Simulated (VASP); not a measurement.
A run of VASP 6.6.1 is set up as follows.

The input INCAR:

```
SYSTEM = MnSe
  ALGO = Normal
  EDIFF = 1E-6
  ENCUT = 520
  GGA = PE
  ISIF = 2
  ISMEAR = 0
  ISPIN = 2
  LASPH = .TRUE.
  LCHARG = .FALSE.
  LMAXMIX = 4
  LORBIT = 11
  LREAL = .FALSE.
  LWAVE = .FALSE.
  MAGMOM = 4.7 0
  NBANDS = 20
  NELM = 150
  PREC = Accurate
  SIGMA = 0.05
```

File KPOINTS:

```
k-points
0
G
  12 12 12
  0 0 0
```

File POSCAR:

```
MnSe
1.0
    0.0000000000      2.6989433035      2.6989433035
    2.6989433035      0.0000000000      2.6989433035
    2.6989433035      2.6989433035      0.0000000000
Mn Se
1 1
Direct
    0.0000000000      0.0000000000      0.0000000000
    0.5000000000      0.5000000000      0.5000000000
```

Potentials or basis: VASP PAW PBE potentials, release 64 (Mn_pv, Se).

Command:

```console
$ cat potpaw_PBE.64/Mn_pv/POTCAR potpaw_PBE.64/Se/POTCAR > POTCAR
$ mpirun -np 1 vasp_std > vasp.out
```

Problem. Predict the site moments.

Solution. Mn +4.21; Se +0.09 μB.

Problem. What does it give for the net moment?

Solution. 4.65 μB per cell.

Caveat: a cell with one magnetic atom can't hold antiferromagnetic order, which such compounds often take.

The PBE single point behind this (2 atoms in its input) took 56 s of wall time on one MPI rank of Intel Xeon Platinum 8488C (Sapphire Rapids). The host was shared with other jobs.
